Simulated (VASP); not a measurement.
# Which magnetic order does V4GaS8 take?, part 2 of 4

Aim: compare collinear orders of V4GaS8. The start is a cell from a database of measured crystal structures.

VASP 6.6.1, plane waves and PAW; the level of theory is named at each step.

Still holding for the runs below: The magnetic state follows from one typed start and may not be the lowest.

So far: Set-up; Magnetic order, start order ferro.

### Step 2. Magnetic order, start order ferro (continued)

Level of this step: PBE, DFT+U (V d 3.2 eV), spin-polarised, from parallel moments; plane waves and PAW (V_sv, Ga_d, S) (VASP).

Spin density in the ac plane of the conventional cell at fractional y = 0.032, with atoms of V and Ga and S within 0.2 Å of it.

Ten even steps from '_' (-0.1 e/Å³) to '@' (1.5 e/Å³), each cell a mean:
```
______________________________________
______________________________________
________________..++**::______________
______________..--####--..____________
__________________....________________
______________________________________
______________________________________
______________________________________
______________________________________
______________________________________
______..::..________________..::..____
____..........____________..........__
______________________________________
--::..____________________________..::
@@**::____________________________::**
--..________________________________..
______________________________________
______________________________________
______________________________________
______________________________________
______________________________________
______________________________________
______________________________________
______________________________________
```
Columns run along a (6.8 Å), rows up along c (16.8 Å), edges of the conventional cell, whose origin can differ from the input's. Atoms in or near the plane, at fractional coordinates: V at (0.53, 0.87), V at (0.00, 0.39), Ga at (0.00, 0.00), S at (0.00, 0.14), S at (0.52, 0.62), S at (0.50, 0.12), S at (0.00, 0.63).

Valence density in the ac plane of the conventional cell at fractional y = 0.032, with atoms of V and Ga and S within 0.2 Å of it. It is the smooth field of the valence electrons, not physical close to the nuclei.

Ten steps, logarithmic in the rise over the least value, from '_' (0 e/Å³) to '@' (11 e/Å³), each cell a mean:
```
%%##==::::........____........::::==##
::::......::::::::::::::::::::........
________......--**%%%%##--......______
______..::::::--##@@@@##==::::::..____
____..--======----====------====--::__
____..----==--::........::--==----..__
______............................____
==--::..______..::----::..______..::--
======--....::--========--::....::====
==++==--::::::==++====++==::::::--==++
------==++++--::--------::::==++++----
::::--++**++--............--++**++--::
::::::------::....____....::------::::
****--::::::::..________....::::::--++
@@@@**::....________________....::++%%
##**--::::::..____________..::::::--**
..::--======--::..____..::--======--::
....::========::..____..::--======::..
......::::--::............::::::::....
====--::......::--------::......::--==
--====--....::--======++==::....--====
====--::..__..--========--..__..::--==
====::..______..::----::..______..::--
@@%%++::..____________________..::++%%
```
Columns run along a (6.8 Å), rows up along c (16.8 Å), edges of the conventional cell, whose origin can differ from the input's. Atoms in or near the plane, at fractional coordinates: V at (0.53, 0.87), V at (0.00, 0.39), Ga at (0.00, 0.00), S at (0.00, 0.14), S at (0.52, 0.62), S at (0.50, 0.12), S at (0.00, 0.63).

The largest moment at the end is 1.87 μB, and the moments of the cell sum to 6.85 μB.

### Step 3. Magnetic order, start order antiferro

This step: PBE, DFT+U (V d 3.2 eV), spin-polarised, from moments of both signs; plane waves and PAW (V_sv, Ga_d, S) (VASP 6.6.1).

Input file INCAR:

```
SYSTEM = V4GaS8
PREC = Normal
ENCUT = 350
EDIFF = 1E-06
NELM = 150
ISMEAR = -1
SIGMA = 0.05
LREAL = .FALSE.
ALGO = Normal
GGA = PE
NBANDS = 73
ISPIN = 2
MAGMOM = 2 2 -2 -2 0 0 0 0 0 0 0 0 0
LDAU = .TRUE.
LDAUTYPE = 2
LDAUL = 2 -1 -1
LDAUU = 3.2 0 0
LDAUJ = 0 0 0
LDAUPRINT = 1
LASPH = .TRUE.
LMAXMIX = 4
LORBIT = 11
LWAVE = .FALSE.
LCHARG = .TRUE.
KPAR = 4
AMIX = 0.2
BMIX = 1E-04
AMIX_MAG = 0.8
BMIX_MAG = 1E-04
```

Input file POSCAR:

```
V4GaS8
1.0
    3.3995000000      1.9627022401      5.5940000000
   -3.3995000000      1.9627022401      5.5940000000
    0.0000000000     -3.9254044802      5.5940000000
V Ga S
4 1 8
Direct
    0.3944000000      0.3944000000      0.8115000000
    0.8115000000      0.3944000000      0.3944000000
    0.3944000000      0.8115000000      0.3944000000
    0.3903000000      0.3903000000      0.3903000000
    0.0000000000      0.0000000000      0.0000000000
    0.1384000000      0.1384000000      0.1384000000
    0.1344000000      0.1344000000      0.5863000000
    0.5863000000      0.1344000000      0.1344000000
    0.1344000000      0.5863000000      0.1344000000
    0.6245000000      0.6245000000      0.1187000000
    0.1187000000      0.6245000000      0.6245000000
    0.6245000000      0.1187000000      0.6245000000
    0.6285000000      0.6285000000      0.6285000000
```

Input file KPOINTS:

```
Automatic mesh
0
Gamma
6 6 6
0 0 0
```

Potentials, in the order of the species: V_sv, Ga_d and S (PBE family, release 64).

Launch:

```bash
$ mpirun -np 4 vasp_std
```

What it wrote:

```text
[... set-up lines as in an earlier step ...]
 entering main loop
       N       E                     dE             d eps       ncg     rms          rms(c)
DAV:   1     0.123795346603E+04    0.12380E+04   -0.47037E+04 24438   0.133E+03
DAV:   2     0.982439699746E+02   -0.11397E+04   -0.10763E+04 20961   0.446E+02
DAV:   3    -0.712922060298E+02   -0.16954E+03   -0.15977E+03 25404   0.151E+02
DAV:   4    -0.821839289593E+02   -0.10892E+02   -0.10761E+02 24235   0.392E+01
DAV:   5    -0.825784935480E+02   -0.39456E+00   -0.39353E+00 26427   0.786E+00    0.481E+01
DAV:   6    -0.721111557976E+02    0.10467E+02   -0.36860E+01 24995   0.335E+01    0.225E+01
DAV:   7    -0.715647730211E+02    0.54638E+00   -0.48909E+00 25591   0.148E+01    0.182E+01
DAV:   8    -0.718969368523E+02   -0.33216E+00   -0.33319E+00 25710   0.107E+01    0.158E+01
DAV:   9    -0.715025531599E+02    0.39438E+00   -0.23413E+00 24837   0.921E+00    0.706E+00
DAV:  10    -0.715669115999E+02   -0.64358E-01   -0.52125E-01 24337   0.451E+00    0.460E+00
DAV:  11    -0.716968634766E+02   -0.12995E+00   -0.30264E-01 23275   0.244E+00    0.269E+00
DAV:  12    -0.718108541017E+02   -0.11399E+00   -0.27585E-01 22926   0.220E+00    0.187E+00
DAV:  13    -0.718562318280E+02   -0.45378E-01   -0.61451E-02 24800   0.139E+00    0.133E+00
DAV:  14    -0.718948057665E+02   -0.38574E-01   -0.46946E-02 24814   0.109E+00    0.953E-01
DAV:  15    -0.719200632767E+02   -0.25258E-01   -0.30822E-02 22750   0.916E-01    0.682E-01
DAV:  16    -0.719371047107E+02   -0.17041E-01   -0.21943E-02 23917   0.732E-01    0.462E-01
DAV:  17    -0.719455819767E+02   -0.84773E-02   -0.87872E-03 24781   0.480E-01    0.320E-01
DAV:  18    -0.719494410990E+02   -0.38591E-02   -0.40043E-03 24807   0.294E-01    0.200E-01
DAV:  19    -0.719511343293E+02   -0.16932E-02   -0.24298E-03 23758   0.215E-01    0.154E-01
DAV:  20    -0.719519493427E+02   -0.81501E-03   -0.11336E-03 23103   0.169E-01    0.102E-01
DAV:  21    -0.719523489315E+02   -0.39959E-03   -0.70666E-04 24079   0.129E-01    0.706E-02
DAV:  22    -0.719525714177E+02   -0.22249E-03   -0.26886E-04 24249   0.925E-02    0.521E-02
DAV:  23    -0.719527056351E+02   -0.13422E-03   -0.16711E-04 23754   0.766E-02    0.379E-02
DAV:  24    -0.719527690394E+02   -0.63404E-04   -0.73982E-05 24179   0.465E-02    0.300E-02
DAV:  25    -0.719528132048E+02   -0.44165E-04   -0.53981E-05 23776   0.456E-02    0.222E-02
DAV:  26    -0.719528382912E+02   -0.25086E-04   -0.19310E-05 23741   0.229E-02    0.183E-02
DAV:  27    -0.719528539586E+02   -0.15667E-04   -0.11731E-05 23304   0.202E-02    0.146E-02
DAV:  28    -0.719528671335E+02   -0.13175E-04   -0.31231E-05 23883   0.353E-02    0.111E-02
DAV:  29    -0.719528783069E+02   -0.11173E-04   -0.15748E-05 22596   0.200E-02    0.972E-03
DAV:  30    -0.719528835793E+02   -0.52724E-05   -0.39936E-06 19217   0.119E-02    0.666E-03
DAV:  31    -0.719528853733E+02   -0.17940E-05   -0.43815E-06 19732   0.128E-02    0.405E-03
DAV:  32    -0.719528864043E+02   -0.10310E-05   -0.18041E-06 15407   0.711E-03    0.317E-03
DAV:  33    -0.719528868223E+02   -0.41802E-06   -0.54455E-07 11981   0.449E-03
   1 F= -.71952887E+02 E0= -.71952872E+02  d E =-.289649E-04  mag=    -1.0000
```

Elapsed: 3.4 min, on 4 MPI ranks of Intel Xeon 6975P-C (Granite Rapids), shared host; peak memory 3.2 GiB.

(Continued in part 3 of 4.)

[Lines on the potential files, build, host, timing and source positions are cut from VASP's logs without a mark.]

[Logs are printed without paths, hosts, clocks, repeated set-up lines and the standing remarks that a program may print on its own settings, such as how far it seeks lower states.]

[Hosts, paths, dates, database ids (printed as entryN), source tags and the programs' standing remarks are cut or masked in the printed files.]

[Runs that stopped without an error message from VASP are left out.]

[In band tables of VASP the shares of atoms and orbitals are scaled to a sum of 1 inside the atoms' spheres.]
